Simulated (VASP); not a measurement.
# LiPb (P4/mmm) in VASP: single point with r2SCAN

Aim: the single point of LiPb with r2SCAN.

Everything below comes from runs of VASP 6.6.1. Logs are shortened: lines on timing, memory, paths and dates and some standing lists are left out, and cuts for length are marked.

## Step 1: The cell of the first run

It takes space group P4/mmm (No. 123, tetragonal). Conventional cell: a = 3.592 Å, b = 3.592 Å, c = 3.522 Å, α = 90.00°, β = 90.00°, γ = 90.00°. Li (site symmetry 4/mmm) has 8 Pb at 3.09 Å and 6 Li at 3.52 to 3.59 Å within 4.1 Å. Pb (site symmetry 4/mmm) has 8 Li at 3.09 Å and 6 Pb at 3.52 to 3.59 Å within 4.1 Å.

## Step 2: Single point, r2SCAN (strain +0.0200 x Voigt [1, 1, 0, 0, 0, 0])

POSCAR reads:

```
LiPb
1.0
    3.5924400000      0.0000000000      0.0000000000
    0.0000000000      3.5924400000      0.0000000000
    0.0000000000      0.0000000000      3.5220000000
Li Pb
1 1
Direct
    0.5000000000      0.5000000000      0.5000000000
    0.0000000000      0.0000000000      0.0000000000
```

INCAR.step1 reads:

```
PREC     = Accurate       # precision mode
ENCUT    = 520            # plane-wave cutoff, eV
ISMEAR   = 0              # smearing method
SIGMA    = 0.15           # smearing width, eV
LREAL    = False          # projectors in reciprocal space
LASPH    = True           # aspherical terms in the spheres
NELM     = 80             # most SCF steps
NBANDS   = 16             # bands
GGA      = PE             # functional
ALGO     = Normal         # electronic algorithm
EDIFF    = 1E-4           # SCF threshold, eV
LWAVE    = True           # write WAVECAR
LCHARG   = False          # write CHGCAR
```

INCAR.step2 reads:

```
PREC     = Accurate       # precision mode
ENCUT    = 520            # plane-wave cutoff, eV
EDIFF    = 1E-7           # SCF threshold, eV
ISMEAR   = 0              # smearing method
SIGMA    = 0.15           # smearing width, eV
LREAL    = False          # projectors in reciprocal space
LASPH    = True           # aspherical terms in the spheres
NELM     = 80             # most SCF steps
ALGO     = Normal         # electronic algorithm
ISIF     = 2              # what is computed and relaxed
LWAVE    = False          # write WAVECAR
LCHARG   = True           # write CHGCAR
METAGGA  = R2SCAN         # meta-GGA
LMIXTAU  = True         
LELF     = True           # ELF
LVHAR    = True         
NBANDS   = 16             # bands
ISTART   = 1
```

KPOINTS reads:

```
Automatic mesh
0
Gamma
  14 14 14
```

Potentials or basis: VASP PAW PBE potentials, release 64 (Li_sv, Pb_d).

On the command line:

```console
> cat potpaw_PBE.64/Li_sv/POTCAR potpaw_PBE.64/Pb_d/POTCAR > POTCAR
> cp INCAR.step1 INCAR
> mpirun -np 1 vasp_std > vasp.out
> cp INCAR.step2 INCAR
> mpirun -np 1 vasp_std > vasp.out
```

OUTCAR:

```text
PREC = Accurate
   ENCUT = 520
   EDIFF = 1E-7
   ISMEAR = 0
   LREAL = False
   LASPH = True
   NELM = 80
   ISIF = 2
   METAGGA = R2SCAN
   ISTART = 1

 ion  position               nearest neighbor table
   1  0.500  0.500  0.500-   2 3.09   2 3.09   2 3.09   2 3.09   2 3.09   2 3.09   2 3.09   2 3.09

   2  0.000  0.000  0.000-   1 3.09   1 3.09   1 3.09   1 3.09   1 3.09   1 3.09   1 3.09   1 3.09

  LATTYP: Found a simple tetragonal cell.
 ALAT       =     3.5924400000
 C/A-ratio  =     0.9803921569

  Lattice vectors:

 A1 = (   3.5924400000,   0.0000000000,   0.0000000000)
 A2 = (   0.0000000000,   3.5924400000,   0.0000000000)
 A3 = (   0.0000000000,   0.0000000000,   3.5220000000)

Analysis of symmetry for initial positions (statically):
=====================================================================
 Subroutine PRICEL returns:
 Original cell was already a primitive cell.

 Routine SETGRP: Setting up the symmetry group for a
 simple tetragonal supercell.

 Subroutine GETGRP returns: Found 16 space group operations
 (whereof 16 operations were pure point group operations)
 out of a pool of 16 trial point group operations.

The static configuration has the point symmetry D_4h.

Analysis of symmetry for dynamics (positions and initial velocities):
=====================================================================
 Subroutine PRICEL returns:
 Original cell was already a primitive cell.

 Routine SETGRP: Setting up the symmetry group for a
 simple tetragonal supercell.

 Subroutine GETGRP returns: Found 16 space group operations
 (whereof 16 operations were pure point group operations)
 out of a pool of 16 trial point group operations.

The dynamic configuration has the point symmetry D_4h.

 Subroutine INISYM returns: Found 16 space group operations
 (whereof 16 operations are pure point group operations),
 and found     1 'primitive' translations

----------------------------------------------------------------------------------------

                                     Primitive cell

  volume of cell :      45.4536

  direct lattice vectors                    reciprocal lattice vectors
     3.592440000  0.000000000  0.000000000     0.278362339  0.000000000  0.000000000
     0.000000000  3.592440000  0.000000000     0.000000000  0.278362339  0.000000000
     0.000000000  0.000000000  3.522000000     0.000000000  0.000000000  0.283929585

[... 82 lines left out ...]
   NELM   =     80;   NELMIN=  2; NELMDL=  0     # of ELM steps
   EDIFF  = 0.1E-06   stopping-criterion for ELM
   LREAL  =      F    real-space projection
   EDIFFG = 0.1E-05   stopping-criterion for IOM
   NSW    =      0    number of steps for IOM
   IBRION =     -1    ionic relax: 0-MD 1-quasi-New 2-CG
   NFREE  =      0    steps in history (QN), initial steepest desc. (CG)
   ISIF   =      2    stress and relaxation
   ISYM   =      2    0-nonsym 1-usesym 2-fastsym
   POTIM  = 0.5000    time-step for ionic-motion
   TEBEG  =    0.0;   TEEND  =   0.0 temperature during run
   PSTRESS=    0.0 pullay stress
   NELECT =      17.0000    total number of electrons
   NUPDOWN=      -1.0000    fix difference up-down
   EMIN   =  10.00;   EMAX   =-10.00  energy-range for DOS
   EFERMI =   0.00;   METHOD = LEGACY
   ISMEAR =     0;   SIGMA  =   0.15  broadening in eV -4-tet -1-fermi 0-gaus
   EFERMI_NEDOS =   21; number of points for ismear=-14 and -15
   IALGO  =     38    algorithm
   IMIX   =      4    mixing-type and parameters
     AMIX     =   0.40;   BMIX     =  1.00
     AMIX_MAG =   1.60;   BMIX_MAG =  1.00
  volume/ion in A,a.u.               =      22.73       153.37
  Fermi-wavevector in a.u.,A,eV,Ry     =   1.179510  2.228951 18.929026  1.391244
  Thomas-Fermi vector in A             =   2.315820
   LORBIT       =      0    0 simple, 1 ext, 2 COOP (PROOUT), +10 PAW based schemes
   METAGGA = R2SCAN    functional components
   LHFCALC =     F    Hartree Fock is set to
   AEXX    =    0.0000 exact exchange contribution
   IVDW    =     0    specifies the selected vdW correction
   LEPSILON=     F    determine dielectric tensor
   LRPA    =     F    only Hartree local field effects (RPA)
 non-spin polarized calculation
 Gauss-broadening in eV      SIGMA  =   0.15
  energy-cutoff  :      520.00
  volume of cell :       45.45
 maximum number of plane-waves:      1249
 NGX is ok and might be reduce to    28
   NGX = 13   NGY = 13   NGZ = 13

 number of electron      17.0000005 magnetization

 Free energy of the ion-electron system (eV)
  ---------------------------------------------------
  ext. energy  EPLUGINS =         0.00000000
  ---------------------------------------------------
  free energy    TOTEN  =       -59.33184875 eV

  energy without entropy =      -59.32441377  energy(sigma->0) =      -59.32813126

 E-fermi :   5.2685     XC(G=0): -10.0689

 val. band max:        5.2639452139   @ k =   0.3571   0.3571   0.5000
 cond. band min:       5.2729273907   @ k =   0.2143   0.0714   0.2857
 fundamental gap:      0.0089821768
 Fermi energy:         5.2685332259

 k-point     1 :       0.0000    0.0000    0.0000
  band No.  band energies     occupation
      1     -43.2512      2.00000
      2     -12.1923      2.00000
      3     -12.1700      2.00000
      4     -11.9392      2.00000
      5     -11.9311      2.00000
      6     -11.9311      2.00000
[... 433 lines left out ...]
      3     -12.0367      2.00000
      4     -11.9869      2.00000
      5     -11.9592      2.00000
      6     -11.9533      2.00000
[... 8 lines left out ...]
     15      17.0399      0.00000
     16      19.2981      0.00000

 [... further k-points ...]

------------------------ aborting loop because EDIFF is reached ----------------------------------------

  FORCE on cell =-STRESS in cart. coord.  units (eV):
  Direction    XX          YY          ZZ          XY          YZ          ZX
  --------------------------------------------------------------------------------------
  -------------------------------------------------------------------------------------
  Total       -0.3487374     -0.3487374     -0.1536434      0.0000000     -0.0000000      0.0000000
  in kB      -12.2925141    -12.2925141     -5.4157178      0.0000000     -0.0000000      0.0000000
  external PRESSURE =     -10.0002486 kB  Pullay stress =       0.0000000 kB

 VOLUME and BASIS-vectors are now :
 -----------------------------------------------------------------------------
  energy-cutoff  :      520.00
  volume of cell :       45.45
      direct lattice vectors                 reciprocal lattice vectors
     3.592440000  0.000000000  0.000000000     0.278362339  0.000000000  0.000000000
     0.000000000  3.592440000  0.000000000     0.000000000  0.278362339  0.000000000
     0.000000000  0.000000000  3.522000000     0.000000000  0.000000000  0.283929585

 POSITION                                       TOTAL-FORCE (eV/Angst)
 -----------------------------------------------------------------------------------
      1.79622      1.79622      1.76100         0.000000      0.000000      0.000000
      0.00000      0.00000      0.00000         0.000000      0.000000      0.000000
 -----------------------------------------------------------------------------------
    total drift:                                0.000000      0.000000      0.000000

  FREE ENERGIE OF THE ION-ELECTRON SYSTEM (eV)
  ---------------------------------------------------
  free  energy   TOTEN  =       -59.3318487466 eV

  energy  without entropy=      -59.3244137708  energy(sigma->0) =      -59.32813126
```

Run time: 22 min. Hardware: 1 thread of Oxide Virtual Turin-like, shared host; peak memory 0.28 GiB.

What came out:

- Free energy: -59.3318 eV
- Band gap on the k mesh: zero (an odd number of electrons rules out a gap without spin polarisation)

Levels at points of the mesh, in eV from the Fermi level:
```csv
k point,band 6,band 7,band 8,band 9,band 10,band 11,band 12,band 13
"(0.00, 0.00, 0.00)",-17.20,-10.92,2.26,2.26,2.73,6.02,6.60,6.94
"(0.50, 0.00, 0.00)",-17.19,-9.40,-4.10,4.50,4.97,6.55,7.79,8.22
"(0.50, 0.50, 0.00)",-17.08,-7.70,-2.91,-2.91,2.58,6.82,9.52,9.90
"(0.00, 0.00, 0.50)",-17.20,-9.24,-4.08,4.65,4.65,6.36,7.90,7.90
"(0.50, 0.00, 0.50)",-17.07,-7.53,-2.90,-2.80,2.70,6.50,9.20,9.49
"(0.50, 0.50, 0.50)",-17.06,-5.95,-0.81,-0.64,-0.64,2.81,2.87,2.87
```

Caveat: the cell differs from its parent crystal (strain +0.0200 x Voigt [1, 1, 0, 0, 0, 0]); the cutoff is under 1.25 times the usual one of these potentials, so pressure, stress and relaxed cells hold a basis-set (Pulay) error; the PAW data sets were made with another functional, which shifts forces and pressure a little; spin-orbit coupling is left out, which moves the levels of the heavy elements.
